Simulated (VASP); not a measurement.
**Shielding tensors and field gradients of CaF2 (Fluorite)**

Wanted: the shieldings and field gradients at the nuclei of CaF2 (Fluorite). The cell is of the fluorite type, one of the forms listed for this formula. The start is a cell from a database of measured crystal structures.

Main program and level: VASP 6.6.1; PBE; plane waves and PAW (Ca_sv, F), in the first sound run; inputs show where later runs differ.

**1. Set-up**

Symmetry: Fm-3m, No. 225, cubic system. Conventional cell: a = 5.462 Å, b = 5.462 Å, c = 5.462 Å, α = 90.00°, β = 90.00°, γ = 90.00°. Ca has 8 F at 2.37 Å nearest. Nearest to F lie 4 Ca at 2.37 Å. Farther neighbours and most contacts between anions are not listed.

As a file:

```cif
data_structure
_symmetry_space_group_name_H-M 'Fm-3m'
_symmetry_Int_Tables_number 225
_cell_length_a 5.4620
_cell_length_b 5.4620
_cell_length_c 5.4620
_cell_angle_alpha 90.000
_cell_angle_beta 90.000
_cell_angle_gamma 90.000
_cell_volume 162.95
loop_
_atom_site_label
_atom_site_type_symbol
_atom_site_symmetry_multiplicity
_atom_site_Wyckoff_symbol
_atom_site_fract_x
_atom_site_fract_y
_atom_site_fract_z
_atom_site_occupancy
Ca1 Ca 4 a 0.00000 0.00000 0.00000 1
F1 F 8 c 0.25000 0.25000 0.75000 1
```

**2. Ground state**

Linear response needs an insulator, so the gap is checked first.

INCAR reads:

```
SYSTEM = CaF2
PREC = Accurate
ENCUT = 520
EDIFF = 1E-07
NELM = 100
ISMEAR = 0
SIGMA = 0.01
LREAL = .FALSE.
ALGO = Normal
GGA = PE
NBANDS = 18
LORBIT = 11
LWAVE = .FALSE.
LCHARG = .FALSE.
KPAR = 2
```

POSCAR reads:

```
CaF2
1.0
    0.0000000000      2.7310000000      2.7310000000
    2.7310000000      0.0000000000      2.7310000000
    2.7310000000      2.7310000000      0.0000000000
Ca F
1 2
Direct
    0.0000000000      0.0000000000      0.0000000000
    0.7500000000      0.7500000000      0.7500000000
    0.2500000000      0.2500000000      0.2500000000
```

KPOINTS reads:

```
Automatic mesh
0
Gamma
6 6 6
0 0 0
```

Potentials, in the order of the species: Ca_sv and F (PBE family, release 64).

Launch:

```
mpirun -np 2 vasp_std
```

Log:

```text
[banner, memory and clock lines left out]
running    2 mpi-ranks, on    1 nodes
 distrk:  each k-point on    1 cores,    2 groups
 distr:  one band on    1 cores,    1 groups

 POSCAR found type information on POSCAR CaF
 POSCAR found :  2 types and       3 ions
 LDA part: xc-table for (Slater+PW92), standard interpolation
 POSCAR, INCAR and KPOINTS ok, starting setup
 FFT: planning ... GRIDC
 FFT: planning ... GRID_SOFT
 FFT: planning ... GRID
 WAVECAR not read
 entering main loop
       N       E                     dE             d eps       ncg     rms          rms(c)
DAV:   1     0.221803229434E+03    0.22180E+03   -0.13833E+04   576   0.136E+03
DAV:   2    -0.764673669467E+01   -0.22945E+03   -0.22563E+03   742   0.361E+02
DAV:   3    -0.182629292744E+02   -0.10616E+02   -0.10596E+02   626   0.832E+01
DAV:   4    -0.186289433098E+02   -0.36601E+00   -0.36576E+00   912   0.125E+01
DAV:   5    -0.186328457942E+02   -0.39025E-02   -0.39024E-02   648   0.139E+00    0.802E+00
DAV:   6    -0.173035242404E+02    0.13293E+01   -0.60593E+00   608   0.170E+01    0.305E+00
DAV:   7    -0.173055666507E+02   -0.20424E-02   -0.14981E-01   696   0.358E+00    0.170E+00
DAV:   8    -0.173245987905E+02   -0.19032E-01   -0.39238E-02   672   0.215E+00    0.185E-01
DAV:   9    -0.173280181265E+02   -0.34193E-02   -0.77628E-03   706   0.640E-01    0.136E-01
DAV:  10    -0.173287440520E+02   -0.72593E-03   -0.14715E-03   660   0.303E-01    0.171E-02
DAV:  11    -0.173287671703E+02   -0.23118E-04   -0.62067E-05   716   0.660E-02    0.118E-02
DAV:  12    -0.173287719623E+02   -0.47920E-05   -0.16178E-05   746   0.385E-02    0.382E-03
DAV:  13    -0.173287717805E+02    0.18178E-06   -0.40250E-06   702   0.174E-02    0.453E-03
DAV:  14    -0.173287716001E+02    0.18038E-06   -0.19226E-06   592   0.964E-03    0.419E-04
DAV:  15    -0.173287716220E+02   -0.21883E-07   -0.22849E-08   482   0.165E-03
   1 F= -.17328772E+02 E0= -.17328772E+02  d E =-.244234E-17
```

Run time: 16 s. Hardware: 2 MPI ranks of AMD EPYC 7R43, shared host; peak memory 0.27 GiB; 31 s of CPU time.

Lines that name or quote the potential files are left out of all logs, and their timing lines are given in words.

Parts of OUTCAR (step 2):

```text
ion  position               nearest neighbor table
   1  0.000  0.000  0.000-   2 2.37   2 2.37   2 2.37   2 2.37   3 2.37   3 2.37   3 2.37   3 2.37

  LATTYP: Found a face centered cubic cell.
 ALAT       =     5.4620000000

 Subroutine GETGRP returns: Found 48 space group operations
 (whereof 48 operations were pure point group operations)

The static configuration has the point symmetry O_h .

 Found     16 irreducible k-points:

   k-points           NKPTS =     16   k-points in BZ     NKDIM =     16   number of bands    NBANDS=     18

   dimension x,y,z NGX =    30 NGY =   30 NGZ =   30
   dimension x,y,z NGXF=    60 NGYF=   60 NGZF=   60

   ENCUT  =  520.0 eV  38.22 Ry    6.18 a.u.   7.18  7.18  7.18*2*pi/ulx,y,z

   NELECT =      24.0000    total number of electrons

 k-points in reciprocal lattice and weights: Automatic mesh
   0.00000000  0.00000000  0.00000000       0.005
   0.16666667  0.00000000  0.00000000       0.037
   0.33333333  0.00000000  0.00000000       0.037
   0.50000000  0.00000000  0.00000000       0.019
   0.16666667  0.16666667  0.00000000       0.028
   0.33333333  0.16666667  0.00000000       0.111
   0.50000000  0.16666667  0.00000000       0.111
  -0.33333333  0.16666667  0.00000000       0.111
  -0.16666667  0.16666667  0.00000000       0.056
[...]
-0.33333333  0.33333333  0.16666667       0.111
  -0.33333333  0.50000000  0.16666667       0.056

 average (electrostatic) potential at core
       1 -45.8274       2 -76.8392       3 -76.8392

 E-fermi :  -0.9119

 k-point     1 :       0.0000    0.0000    0.0000
  band No.  band energies     occupation
    ...
      8      -3.0773      2.00000
      9      -3.0773      2.00000
     10      -1.2239      2.00000
     11      -1.2239      2.00000
     12      -1.2239      2.00000
     13       6.3101      0.00000
     14       8.1962      0.00000
     15       8.1962      0.00000
     16      10.2585      0.00000
     17      10.2585      0.00000
    ...

 k-point     2 :       0.1667    0.0000    0.0000
  band No.  band energies     occupation
    ...
      8      -2.9555      2.00000
      9      -2.8605      2.00000
     10      -1.5231      2.00000
     11      -1.3468      2.00000
     12      -1.3468      2.00000
     13       6.9841      0.00000
     14       8.2518      0.00000
     15       8.2518      0.00000
     16      10.0200      0.00000
     17      10.1904      0.00000
    ...

 k-point     3 :       0.3333    0.0000    0.0000
  band No.  band energies     occupation
    ...
      8      -2.6713      2.00000
      9      -2.4411      2.00000
     10      -2.0142      2.00000
     11      -1.6220      2.00000
     12      -1.6220      2.00000
     13       8.1937      0.00000
     14       8.3602      0.00000
     15       8.3602      0.00000
     16       9.8267      0.00000
     17      10.0545      0.00000
    ...

  Total        0.6279211      0.6279211      0.6279211      0.0000000      0.0000000     -0.0000000
  in kB       24.6956554     24.6956554     24.6956554      0.0000000      0.0000000     -0.0000000
  external PRESSURE =      24.6956554 kB  Pullay stress =       0.0000000 kB

  energy-cutoff  :      520.00
  volume of cell :       40.74
      direct lattice vectors                 reciprocal lattice vectors
     0.000000000  2.731000000  2.731000000    -0.183083120  0.183083120  0.183083120
     2.731000000  0.000000000  2.731000000     0.183083120 -0.183083120  0.183083120
     2.731000000  2.731000000  0.000000000     0.183083120  0.183083120 -0.183083120

 POSITION                                       TOTAL-FORCE (eV/Angst)
 -----------------------------------------------------------------------------------
      0.00000      0.00000      0.00000         0.000000      0.000000      0.000000
      4.09650      4.09650      4.09650         0.000000      0.000000      0.000000
      1.36550      1.36550      1.36550        -0.000000     -0.000000     -0.000000
 -----------------------------------------------------------------------------------
    total drift:                                0.000000     -0.000000      0.000000

  FREE ENERGIE OF THE ION-ELECTRON SYSTEM (eV)
  ---------------------------------------------------
  free  energy   TOTEN  =       -17.3287716220 eV

  energy  without entropy=      -17.3287716220  energy(sigma->0) =      -17.32877162

 total charge
# of ion       s       p       d       tot
------------------------------------------
    1        2.021   5.870   0.216   8.107
    2        1.734   4.391   0.000   6.124
    3        1.734   4.391   0.000   6.124
--------------------------------------------------
tot          5.488  14.652   0.216  20.356

[... 3 further parts left out ...]
```

The gap is read on the k-mesh alone, so it is an upper bound where the band edges lie off the mesh.

Numbers from this step:

- free energy (TOTEN): -17.33 eV
- Fermi energy: -0.9119 eV
- pressure: 2.470 GPa
- gap on the k-mesh: 7.278 eV
- least direct gap on the k-mesh: 7.534 eV

The cell has a gap of 7.28 eV on this mesh and a pressure of +2.5 GPa, which holds the misfit of the given cell and coordinates with this functional, and any error of cutoff, mesh and data sets.

(Continued in part 2 of 3.)

[Lines on the potential files, build, host, timing and source positions are cut from VASP's logs without a mark.]

[Logs are printed without paths, hosts, clocks, repeated set-up lines and the standing remarks that a program may print on its own settings, such as how far it seeks lower states.]

[Hosts, paths, dates, database ids (printed as entryN), source tags and the programs' standing remarks are cut or masked in the printed files.]
